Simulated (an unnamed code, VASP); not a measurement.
**Cross-check of ZrZn between VASP and the unnamed code**

One calculation is typed for both programs; each brings its own data sets. How far apart do they land? The cell is taken from a series of runs on this material, whose earlier steps may have relaxed, scaled, displaced or heated it; both programs get it as it stands.

Calculated with the unnamed code; plane waves, with VASP 6.6.1 beside it; PBEsol.

**1. The structure**

The structure is cubic, space group Pm-3m (No. 221). The conventional cell has a = 3.293 Å, b = 3.293 Å, c = 3.293 Å, α = 90.00°, β = 90.00°, γ = 90.00°. Nearest to Zr lie 8 Zn at 2.85 Å. Nearest to Zn lie 8 Zr at 2.85 Å. Farther neighbours are not listed.

**2. The unnamed code: zone-centre phonons, PBEsol**

The unnamed code runs on its PAW soft_1 files.

Second derivatives magnify differences that forces hide, and they need a tight electronic threshold.

input.yaml

```yaml
crystal:
  lattice:
    - [3.2925263437, 0.0, 0.0]
    - [0.0, 3.2925263437, 0.0]
    - [0.0, 0.0, 3.2925263437]
  atoms:
    - { symbol: Zr, position: [0.5, 0.5, 0.5] }
    - { symbol: Zn, position: [0.0, 0.0, 0.0] }
kpoints:
  mp_grid: { grid: [12, 12, 12] }
hamiltonian:
  xc: pbesol
  pseudopotentials: { kind: paw, paw: { folder: soft_1 }, xc_functional: pbe }
scf:
  occupations: { method: methfessel_paxton, width: 0.2 }
output:
  eigenvalues: true
phonons:
  method: dfpt
  qmesh: [4, 4, 4]
  temperatures: { t_max: 1000, t_step: 50 }
  qpath:
    path:
      - [[0.0, 0.0, 0.0], [0.0, 0.5, 0.0], [0.5, 0.5, 0.0], [0.0, 0.0, 0.0], [0.5, 0.5, 0.5], [0.0, 0.5, 0.0]]
      - [[0.5, 0.5, 0.5], [0.5, 0.5, 0.0]]
    npoints: 10
```

Started as:

```sh
$ dft run input.yaml --threads 4 --pin off --max-ram 10240MiB --backend cpu --events-out ev --progress --plain --runs-dir out
```

Numbers of over 12 decimals in the logs are rounded to 6 here.

The log of the run:

```text
Engine: dft, aarch64-unknown-linux-gnu
Pseudopotentials: kind: paw
Pseudopotential: Zr, paw, valence charge 12, recommended cutoff 420 eV (normal), soft_1/Zr.paw
Pseudopotential: Zn, paw, valence charge 12, recommended cutoff 420 eV (normal), soft_1/Zn.paw
Functional definition: PBEsol
  exchange = pbesol_x
  correlation = pbesol_c
Crystal: 2 atoms, lattice volume = 35.693 Å³
Basis set: ecut = 420 eV, 739 PW (Γ), exchange–correlation on 48×48×48 points (8 copies of the dense FFT grid, shifted against one another)
Bands: 16, of which v1, the nominal top of the filled ones, is band 12 counted from 1 (11 counted from 0)
Symmetry: 48 space group operations
k-points: 84 of 1728
Non-local potential: Zr, projectors of the file, l = 0: 3, l = 1: 2, l = 2: 2, l = 3: 1
Non-local potential: Zn, projectors of the file, l = 0: 2, l = 1: 2, l = 2: 3, l = 3: 1
PAW form: soft (Blöchl's): semilocal exchange-correlation on the pseudo side does not see the compensation charge
PAW frozen core: Zr, regenerated for the run's functional, and the local potential with it (the file was generated under x = pbe(κ = 0.804, μ = 0.219515), c = pbe(β = 0.066725))
PAW frozen core: Zn, regenerated for the run's functional, and the local potential with it (the file was generated under x = pbe(κ = 0.804, μ = 0.219515), c = pbe(β = 0.066725))
PAW one-centre angular grid: Zr, 590 points (default); XC on 64 Gauss nodes
PAW one-centre angular grid: Zn, 590 points (default); XC on 64 Gauss nodes
Initial density: superposition of atomic densities (chi_scale 0.1, normalization cell, long waves kept (reshape's long-wave potential 0.00 eV rms))
Initial wavefunctions: pseudopotential atomic-orbital guess
Functional: x = pbesol(κ = 0.804, μ = 0.123457), c = pbesol(β = 0.046)
SCF iter   1: F=—  HF=-7411.151504 eV  |F-HF|=—  |Δ(HF+E_count)|=         —  Δρ=1.26e-1  dr2=4.43e0  ethr=3.10e-3  ⟨swp⟩=5.1  Hψ=7240  notcnv=0
preconditioner: auto → none  [metal: Δε(μ)=0.087 eV  Ē_g=12.655 eV  σ=0.200 eV  W_gap=0.35  n_scr=6 (ndim 8)  ℏωp=29.2 eV  f_vac=0.000  D(μ)=0.51/eV (n_scr^D=0)  sad-step TF]
SCF iter   2: F=—  HF=-7410.453018 eV  |F-HF|=—  |Δ(HF+E_count)|=   6.98e-1  S|Δr|=    0.00e0  Δρ=5.00e-2  dr2=1.01e0  ethr=3.10e-3  ⟨swp⟩=2.0  Hψ=2985  notcnv=0
SCF iter   3: F=—  HF=-7410.181474 eV  |F-HF|=—  |Δ(HF+E_count)|=   2.72e-1  S|Δr|=    0.00e0  Δρ=1.41e-2  dr2=6.00e-2  ethr=3.10e-3  ⟨swp⟩=2.8  Hψ=2783  notcnv=0
SCF iter   4: F=—  HF=-7410.166441 eV  |F-HF|=—  |Δ(HF+E_count)|=   1.50e-2  S|Δr|=    0.00e0  Δρ=1.87e-3  dr2=7.39e-4  ethr=2.50e-4  ⟨swp⟩=2.0  Hψ=2440  notcnv=0
SCF iter   5: F=—  HF=-7410.167620 eV  |F-HF|=—  |Δ(HF+E_count)|=   1.18e-3  S|Δr|=    0.00e0  Δρ=1.96e-3  dr2=1.05e-3  ethr=3.08e-6  ⟨swp⟩=2.0  Hψ=2046  notcnv=0
SCF iter   6: F=—  HF=-7410.167394 eV  |F-HF|=—  |Δ(HF+E_count)|=   2.26e-4  S|Δr|=    0.00e0  Δρ=7.19e-4  dr2=1.25e-4  ethr=3.08e-6  ⟨swp⟩=2.6  Hψ=2114  notcnv=0
SCF iter   7: F=—  HF=-7410.167360 eV  |F-HF|=—  |Δ(HF+E_count)|=   3.42e-5  S|Δr|=    0.00e0  Δρ=1.77e-5  dr2=7.10e-8  ethr=5.21e-7  ⟨swp⟩=2.0  Hψ=1820  notcnv=0
SCF iter   8: F=—  HF=-7410.167361 eV  |F-HF|=—  |Δ(HF+E_count)|=   8.77e-7  S|Δr|=    0.00e0  Δρ=2.34e-5  dr2=1.73e-7  ethr=2.96e-10  ⟨swp⟩=2.8  Hψ=2497  notcnv=0
SCF iter   9: F=—  HF=-7410.167361 eV  |F-HF|=—  |Δ(HF+E_count)|=   4.56e-8  S|Δr|=    0.00e0  Δρ=3.08e-6  dr2=2.63e-9  ethr=2.96e-10  ⟨swp⟩=2.0  Hψ=2015  notcnv=0
SCF iter  10: F=-7410.167361 eV  HF=-7410.167361 eV  |F-HF|=1.82e-12  |Δ(HF+E_count)|=  6.18e-10  S|Δr|=    0.00e0  Δρ=1.05e-7  dr2=2.63e-12  ethr=1.00e-12  ⟨swp⟩=4.9  Hψ=6847  notcnv=0
SCF 1 converged in 10 iterations: F = -7410.167361 eV  dr2 = 2.63e-12
  greatest PAW one-centre occupation: 0.995 electrons in one spin orbital (limit 2), on the Zr atom at site 0 (counted from 0), in its partial waves of l = 0
Initial density: read from a saved state, or passed on in memory by an earlier SCF of this step, an earlier step, the calling program or the single point that the run made first
iter 1 solved again at ethr=7.24e-8 eV; its pass at ethr=3.10e-3 eV (dr2=1.74e-5 eV) is discarded
SCF iter   1: F=—  HF=-7410.167362 eV  |F-HF|=—  |Δ(HF+E_count)|=         —  Δρ=1.59e-7  dr2=1.32e-11  ethr=7.24e-8  ⟨swp⟩=3.0  Hψ=11042  notcnv=0
eigensolver tolerance schedule: the retry pair's looser diagonalisation over-reported the residual by 1316104.60 of it (diagonalisation noise at an unbounded share of the residual, at the tolerance the schedule requests for it); recorded, not acted on — ethr = c·dr2/N_el stays at c = 1.0e-1
preconditioner: auto → none  [metal: Δε(μ)=0.104 eV  Ē_g=13.905 eV  σ=0.200 eV  W_gap=0.42  n_scr=6 (ndim 8)  ℏωp=29.2 eV  f_vac=0.000  D(μ)=0.25/eV (n_scr^D=0)]
SCF iter   2: F=—  HF=-7410.167361 eV  |F-HF|=—  |Δ(HF+E_count)|=   5.73e-7  S|Δr|=    0.00e0  Δρ=1.51e-7  dr2=1.06e-11  ethr=1.00e-12  ⟨swp⟩=3.2  Hψ=3011  notcnv=0
SCF iter   3: F=-7410.167361 eV  HF=-7410.167361 eV  |F-HF|=1.82e-12  |Δ(HF+E_count)|=  5.46e-12  S|Δr|=    0.00e0  Δρ=8.28e-8  dr2=2.35e-12  ethr=1.00e-12  ⟨swp⟩=3.0  Hψ=3352  notcnv=0
SCF 2 converged in 3 iterations: F = -7410.167361 eV  dr2 = 2.35e-12
[...]
NSCF: frozen V_eff on 1176 k-points
DFPT response loops at q = (0, 0, 0.25) (fractional): mixed as the last ones told, above
NSCF: frozen V_eff on 686 k-points
DFPT response loops at q = (0, 0, -0.5) (fractional): mixed as the last ones told, above
NSCF: frozen V_eff on 2016 k-points
DFPT response loops at q = (0, 0.25, 0.25) (fractional): mixed as the last ones told, above
NSCF: frozen V_eff on 1176 k-points
DFPT response loops at q = (0, 0.25, -0.5) (fractional): mixed as the last ones told, above
NSCF: frozen V_eff on 686 k-points
DFPT response loops at q = (0, -0.5, -0.5) (fractional): mixed as the last ones told, above
NSCF: frozen V_eff on 1872 k-points
DFPT response loops at q = (0.25, 0.25, 0.25) (fractional): mixed as the last ones told, above
NSCF: frozen V_eff on 2016 k-points
DFPT response loops at q = (0.25, 0.25, -0.5) (fractional): mixed as the last ones told, above
NSCF: frozen V_eff on 1176 k-points
DFPT response loops at q = (0.25, -0.5, -0.5) (fractional): mixed as the last ones told, above
NSCF: frozen V_eff on 392 k-points
DFPT response loops at q = (-0.5, -0.5, -0.5) (fractional): mixed as the last ones told, above
SCF converged after 10 iterations
Stability not checked: this state was not tested for a lower state beside it, because cold or Methfessel-Paxton smearing, or corrected tetrahedra, fill the levels in a way that the test cannot read (fill_not_monotonic; see scf.lower_state_search)
Free energy (F): -7410.167361 eV
Harris-Foulkes:  -7410.167361 eV  (|F-HF|=1.82e-12)
Internal energy: -7410.172765 eV  (E = F + TS)
E sigma→0 (E₀):  -7410.168712 eV
Entropy (-TS):   0.005404 eV (2.702 meV/atom)
Fermi energy:    13.620443 eV
--- Per-component energies (eV) ---
  E_band       = -17.511213
  E_kinetic    = 466.007842
  E_local      = -2325.246430  (includes V_loc(G=0)·N_el)
  E_nonlocal   = 891.674564
  E_hartree    = 847.734811
  E_xc         = -232.898821
  E_vxc        = -235.671592  (∫ρ·V_xc dr)
  E_paw        = -4766.511307  (= ΣΔE_a)
  E_vpaw       = -509.745013  (= ΣTr[D̂ρ^β])
  E_aug_tail   = -0.000276  (compensation charges beyond the density's cutoff)
  E_ewald      = -2291.896224
  E_core_change = 0.963077  (= ΣΔE_core)
  E_smearing   = 0.005404  (= −TS)
  E_closure    = 0.000000  (closes the sum)
  Σ components = -7410.167361   (vs F -7410.167361, Δ=0.00e0)
--- Band table (eV; the first three rows and the last of 84) ---
  k-point 0: bands = [... 8 lower, 6.6295, 6.6295, 12.6891, 12.6891, 17.2232, 17.2232, 17.2232, 19.2285]
  k-point 1: bands = [... 8 lower, 6.6265, 6.6325, 12.7044, 12.7094, 16.7766, 16.7766, 17.2263, 18.8078]
  k-point 2: bands = [... 8 lower, 6.6183, 6.6407, 12.6755, 12.7475, 16.0085, 16.0085, 17.2347, 18.0451]
  k-point 83: bands = [... 8 lower, 6.8709, 10.7634, 10.7634, 10.7634, 14.0709, 18.7803, 18.7803, 19.6583]
--- Phonons (Γ-DFPT): 2 representative perturbations + reference (Σ response iterations 7) ---
  ASR residual: 8.752e-5 → 0.000e0 eV/Å²; symmetrization residual: 7.408e-6 eV/Å²
  ASR residual per site (eV/Å²): 1.97e-5 8.75e-5
  Γ frequencies (cm⁻¹): 0.00 0.00 0.00 179.61 179.61 179.61
--- Phonons (arbitrary-q DFPT): 10 irreducible q on the 4×4×4 mesh ---
  q = [0.0000, 0.0000, 0.0000] (star 1, of the zone-centre solve; hermiticity 3.28e-6, symmetrization 5.53e-13): -0.00 -0.00 0.00 179.61 179.61 179.61
  q = [0.0000, 0.0000, 0.2500] (star 6, 4 solved perturbations in 1848 linear systems a pass and spin channel, the states on 588 of 1728 k-point pairs; hermiticity 1.68e-6, symmetrization 1.88e-13): 79.89 79.89 106.30 169.36 169.36 190.90
  q = [0.0000, 0.0000, -0.5000] (star 3, 4 solved perturbations in 1078 linear systems a pass and spin channel, the states on 343 of 1728 k-point pairs; hermiticity 2.73e-8, symmetrization 1.94e-8): 131.35 131.35 146.77 146.77 155.88 201.31
  q = [0.0000, 0.2500, 0.2500] (star 12, 4 solved perturbations in 3108 linear systems a pass and spin channel, the states on 1008 of 1728 k-point pairs; hermiticity 1.82e-6, symmetrization 1.81e-13): 46.31 101.13 142.89 163.27 171.46 217.59
  q = [0.0000, 0.2500, -0.5000] (star 12, 6 solved perturbations on 588 of 1728 k-point pairs; hermiticity 2.25e-6, symmetrization 9.66e-14): 85.43 105.26 114.33 147.87 219.57 232.03
  q = [0.0000, -0.5000, -0.5000] (star 3, 4 solved perturbations in 1078 linear systems a pass and spin channel, the states on 343 of 1728 k-point pairs; hermiticity 2.94e-6, symmetrization 4.37e-13): 60.37 60.37 91.08 149.18 254.14 254.14
  q = [0.2500, 0.2500, 0.2500] (star 8, 2 solved perturbations on 936 of 1728 k-point pairs; hermiticity 1.41e-6, symmetrization 1.50e-13): 98.01 98.01 105.67 196.33 204.99 204.99
  q = [0.2500, 0.2500, -0.5000] (star 12, 4 solved perturbations in 3108 linear systems a pass and spin channel, the states on 1008 of 1728 k-point pairs; hermiticity 1.74e-6, symmetrization 5.12e-14): 61.75 110.92 152.37 175.78 218.89 233.64
  q = [0.2500, -0.5000, -0.5000] (star 6, 4 solved perturbations in 1848 linear systems a pass and spin channel, the states on 588 of 1728 k-point pairs; hermiticity 2.11e-6, symmetrization 2.07e-13): 109.45 109.45 157.57 170.56 237.10 237.10
  q = [-0.5000, -0.5000, -0.5000] (star 1, 2 solved perturbations on 196 of 1728 k-point pairs; hermiticity 4.90e-14, symmetrization 1.73e-13): 160.45 160.45 160.45 205.58 205.58 205.58
  sum rule: each row above includes the acoustic sum rule's correction from the zone centre's row sums; it moved no ω² by more than (0.60 cm⁻¹)²
  mesh force constants: q→R imaginary residual 3.37e-18; ASR residual 8.752e-5 → 0.000e0 eV/Å²; symmetrization residual 3.553e-15 eV/Å²
  interpolated dispersion: 62 rows × 6 modes
  density of states and harmonic sums: on the 20×20×20 q-mesh, interpolated from the force constants of a 4×4×4 supercell (no non-analytic term)
  largest difference from the sums on the solved wave vectors: F 1.20e-2 eV, S 1.60e-5 and C_V 4.01e-6 eV/K
  zero-point energy: 0.055837 eV/cell   skipped modes (ω ≤ 0): 3   left out of the sums: 6.25e-5 of the cell's modes: C_V's classical limit lies that fraction below 3 k_B per atom; for a crystal, a wire or a layer, F and S can be off by more, and a phonons.interpolated_qmesh denser along its periods is the remedy for the sampling
```

Wall time 3.5 min (4 threads of Arm Neoverse V2, shared host); peak memory 1.7 GiB.

[end of part 1 of 2]

[Lines on the potential files, build, host, timing and source positions are cut from VASP's logs without a mark.]

[Logs are printed without paths, hosts, clocks, repeated set-up lines and the standing remarks that a program may print on its own settings, such as how far it seeks lower states.]

[Hosts, paths, dates, database ids (printed as entryN), source tags and the programs' standing remarks are cut or masked in the printed files.]

[VASP runs that did not converge can be left out without a line of their own.]
